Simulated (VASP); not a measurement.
# HfIr3 (Pm-3m) in VASP: further runs, part 2 of 2

VASP 6.6.1. The steps go on from the part before.

## (4) Single point, r2SCAN

This run uses another cell than the first one, of 15.94 Å³/atom, 1.040 times its volume.

The input, POSCAR:

```
HfIr3
1.0
    3.9951987000      0.0000000000      0.0000000000
    0.0000000000      3.9951987000      0.0000000000
    0.0000000000      0.0000000000      3.9951987000
Hf Ir
1 3
Direct
    0.0000000000      0.0000000000      0.0000000000
    0.0000000000      0.5000000000      0.5000000000
    0.5000000000      0.0000000000      0.5000000000
    0.5000000000      0.5000000000      0.0000000000
```

The input, INCAR.step1:

```
SYSTEM = HfIr3
PREC     = Accurate       ! precision mode
ENCUT    = 520            ! plane-wave cutoff, eV
ISMEAR   = -1             ! smearing method
SIGMA    = 0.1            ! smearing width, eV
LREAL    = .False.        ! projectors in reciprocal space
LASPH    = .True.         ! aspherical terms in the spheres
NELM     = 60             ! most SCF steps
NBANDS   = 26             ! bands
GGA      = PE             ! functional
ALGO     = Normal         ! electronic algorithm
EDIFF    = 1E-4           ! SCF threshold, eV
LWAVE    = .True.         ! write WAVECAR
LCHARG   = .False.        ! write CHGCAR
```

The input, INCAR.step2:

```
SYSTEM = HfIr3
PREC     = Accurate       ! precision mode
ENCUT    = 520            ! plane-wave cutoff, eV
EDIFF    = 1E-6           ! SCF threshold, eV
ISMEAR   = -1             ! smearing method
SIGMA    = 0.1            ! smearing width, eV
LREAL    = .False.        ! projectors in reciprocal space
LASPH    = .True.         ! aspherical terms in the spheres
NELM     = 60             ! most SCF steps
ALGO     = Normal         ! electronic algorithm
ISIF     = 2              ! what is computed and relaxed
LWAVE    = .False.        ! write WAVECAR
LCHARG   = .False.        ! write CHGCAR
METAGGA  = R2SCAN         ! meta-GGA
LMIXTAU  = .True.       
NBANDS   = 26             ! bands
ISTART   = 1
```

The input, KPOINTS:

```
Automatic mesh
0
Gamma
  9 9 9
  0 0 0
```

Potentials or basis: VASP PAW PBE potentials, release 64 (Hf_pv, Ir).

Run with:

```console
cat potpaw_PBE.64/Hf_pv/POTCAR potpaw_PBE.64/Ir/POTCAR > POTCAR
cp INCAR.step1 INCAR
mpirun -np 1 vasp_std > vasp.out
cp INCAR.step2 INCAR
mpirun -np 1 vasp_std > vasp.out
```

OUTCAR:

```text
SYSTEM = HfIr3
   PREC = Accurate
   ENCUT = 520
   EDIFF = 1E-6
   ISMEAR = -1
   LREAL = .False.
   LASPH = .True.
   NELM = 60
   ISIF = 2
   METAGGA = R2SCAN
   ISTART = 1

 ion  position               nearest neighbor table
   1  0.000  0.000  0.000-   2 2.83   3 2.83   4 2.83   2 2.83   3 2.83   2 2.83   4 2.83   2 2.83
                             3 2.83   4 2.83   3 2.83   4 2.83
   2  0.000  0.500  0.500-   1 2.83   3 2.83   4 2.83   1 2.83   4 2.83   1 2.83   3 2.83   1 2.83
                             3 2.83   4 2.83   4 2.83   3 2.83
[... 895 lines left out ...]
 [... further k-points ...]
[... 5 lines left out ...]
  --------------------------------------------------------------------------------------
  -------------------------------------------------------------------------------------
  Total       -4.3344859     -4.3344859     -4.3344859      0.0000000      0.0000000      0.0000000
  in kB     -108.9012892   -108.9012892   -108.9012892      0.0000000      0.0000000      0.0000000
  external PRESSURE =    -108.9012892 kB  Pullay stress =       0.0000000 kB

 VOLUME and BASIS-vectors are now :
 -----------------------------------------------------------------------------
  energy-cutoff  :      520.00
  volume of cell :       63.77
      direct lattice vectors                 reciprocal lattice vectors
     3.995198700  0.000000000  0.000000000     0.250300442  0.000000000  0.000000000
     0.000000000  3.995198700  0.000000000     0.000000000  0.250300442  0.000000000
     0.000000000  0.000000000  3.995198700     0.000000000  0.000000000  0.250300442

 POSITION                                       TOTAL-FORCE (eV/Angst)
 -----------------------------------------------------------------------------------
      0.00000      0.00000      0.00000         0.000000      0.000000      0.000000
      0.00000      1.99760      1.99760         0.000000      0.000000      0.000000
      1.99760      0.00000      1.99760         0.000000      0.000000      0.000000
      1.99760      1.99760      0.00000         0.000000      0.000000      0.000000
 -----------------------------------------------------------------------------------
    total drift:                                0.000000      0.000000     -0.000000

  FREE ENERGIE OF THE ION-ELECTRON SYSTEM (eV)
  ---------------------------------------------------
  free  energy   TOTEN  =      -205.7792499622 eV

  energy  without entropy=     -205.6853506925  energy(sigma->0) =     -205.73230033
```

OUTCAR.step1:

```text
SYSTEM = HfIr3
   PREC = Accurate
   ENCUT = 520
   ISMEAR = -1
   LREAL = .False.
   LASPH = .True.
[... 928 lines left out ...]
      0.00000      1.99760      1.99760         0.000000      0.000000      0.000000
      1.99760      0.00000      1.99760         0.000000      0.000000      0.000000
      1.99760      1.99760      0.00000         0.000000      0.000000      0.000000
 -----------------------------------------------------------------------------------
    total drift:                                0.000000      0.000000     -0.000000

  FREE ENERGIE OF THE ION-ELECTRON SYSTEM (eV)
  ---------------------------------------------------
  free  energy   TOTEN  =       -39.7219108203 eV

  energy  without entropy=      -39.6220437135  energy(sigma->0) =      -39.67197727
```

OSZICAR.step1:

```text
N       E                     dE             d eps       ncg     rms          rms(c)
DAV:   1     0.321807719058E+03    0.32181E+03   -0.17064E+04  1820   0.138E+03
DAV:   2    -0.218115562632E+02   -0.34362E+03   -0.32701E+03  1840   0.424E+02
DAV:   3    -0.413106178426E+02   -0.19499E+02   -0.18527E+02  2346   0.941E+01
DAV:   4    -0.419082294743E+02   -0.59761E+00   -0.59399E+00  2212   0.169E+01
DAV:   5    -0.419239698747E+02   -0.15740E-01   -0.15727E-01  2246   0.249E+00    0.682E+01
DAV:   6    -0.401406616493E+02    0.17833E+01   -0.51397E+00  2370   0.197E+01    0.313E+01
DAV:   7    -0.398110485454E+02    0.32961E+00   -0.14470E+00  2410   0.636E+00    0.150E+01
DAV:   8    -0.397310707232E+02    0.79978E-01   -0.52396E-01  2416   0.635E+00    0.282E+00
DAV:   9    -0.397228511062E+02    0.82196E-02   -0.41041E-02  2150   0.190E+00    0.142E+00
DAV:  10    -0.397219108496E+02    0.94026E-03   -0.38684E-03  2180   0.310E-01    0.283E-01
DAV:  11    -0.397219108203E+02    0.29275E-07   -0.21515E-04  1626   0.120E-01
   1 F= -.39721911E+02 E0= -.39671977E+02  d E =-.998671E-01
```

Wall time 3.1 min (1 thread of Intel Xeon 6975P-C, shared host); peak memory 0.21 GiB.

Results:

```
Free energy : -205.7792 eV
Pressure    : -10.9 GPa
```

Levels at points of the mesh, in eV from the Fermi level:
```
           k point  band 16  band 17  band 18  band 19  band 20  band 21  band 22  band 23
(0.00, 0.00, 0.00)     1.28     1.89     1.89     1.89     2.84     2.84     2.84     4.76
```

Caveat: the PAW data sets were made with another functional, which shifts forces and pressure a little; spin-orbit coupling is left out, which moves the levels of the heavy elements.

## (5) Single point, r2SCAN

This run uses another cell than the first one, of 16.25 Å³/atom, 1.060 times its volume.

The input, POSCAR:

```
HfIr3
1.0
    4.0206465100      0.0000000000      0.0000000000
    0.0000000000      4.0206465100      0.0000000000
    0.0000000000      0.0000000000      4.0206465100
Hf Ir
1 3
Direct
    0.0000000000      0.0000000000      0.0000000000
    0.0000000000      0.5000000000      0.5000000000
    0.5000000000      0.0000000000      0.5000000000
    0.5000000000      0.5000000000      0.0000000000
```

The input, INCAR.step1:

```
SYSTEM = HfIr3
ALGO = Normal
EDIFF = 1E-4
ENCUT = 520
GGA = PE
ISMEAR = -1
LASPH = .True.
LCHARG = .False.
LREAL = .False.
LWAVE = .True.
NBANDS = 26
NELM = 80
PREC = Accurate
SIGMA = 0.1
```

The input, INCAR.step2:

```
SYSTEM = HfIr3
ALGO = Normal
EDIFF = 1E-7
ENCUT = 520
ISIF = 2
ISMEAR = -1
ISTART = 1
LASPH = .True.
LCHARG = .True.
LELF = .True.
LMIXTAU = .True.
LREAL = .False.
LVHAR = .True.
LWAVE = .False.
METAGGA = R2SCAN
NBANDS = 26
NELM = 80
PREC = Accurate
SIGMA = 0.1
```

The input, KPOINTS:

```
k-points
0
Gamma
  9 9 9
  0 0 0
```

Run with:

```console
cat potpaw_PBE.64/Hf_pv/POTCAR potpaw_PBE.64/Ir/POTCAR > POTCAR
cp INCAR.step1 INCAR
mpirun -np 1 vasp_std > vasp.out
cp INCAR.step2 INCAR
mpirun -np 1 vasp_std > vasp.out
```

Run time: 3.3 min. Hardware: 1 thread of Intel Xeon 6975P-C, shared host; peak memory 0.21 GiB.

It converged, with:

| Quantity | Value |
| --- | --- |
| Free energy | -205.6785 eV |
| Pressure | -15.4 GPa |

Levels at points of the mesh, in eV from the Fermi level:
```csv
k point,band 15,band 16,band 17,band 18,band 19,band 20,band 21,band 22,band 23,band 24
"(0.00, 0.00, 0.00)",-0.07,1.24,1.83,1.83,1.83,2.78,2.78,2.78,4.65,4.65
```

Caveat: the PAW data sets were made with another functional, which shifts forces and pressure a little; spin-orbit coupling is left out, which moves the levels of the heavy elements.

## (6) Overview

| cell | gap on the mesh (eV) | pressure (GPa) |
| --- | --- | --- |
| a = 3.943 Å, 4 atoms | none | -0.1 |
| a = 3.969 Å, 4 atoms | none | -5.8 |
| a = 3.995 Å, 4 atoms | none | -10.9 |
| a = 4.021 Å, 4 atoms | none | -15.4 |

Alike in all rows: task single point; level r2SCAN; potentials or basis VASP PAW PBE potentials, release 64 (Hf_pv, Ir); no spin polarisation; k mesh 9 × 9 × 9; cutoff (eV) 520; smearing fermi-dirac 0.1 eV.

Caveats: the PAW data sets were made with another functional, which shifts forces and pressure a little; spin-orbit coupling is left out, which moves the levels of the heavy elements.

Total energies depend on the potentials used, so only differences within one code and one set of settings carry meaning.
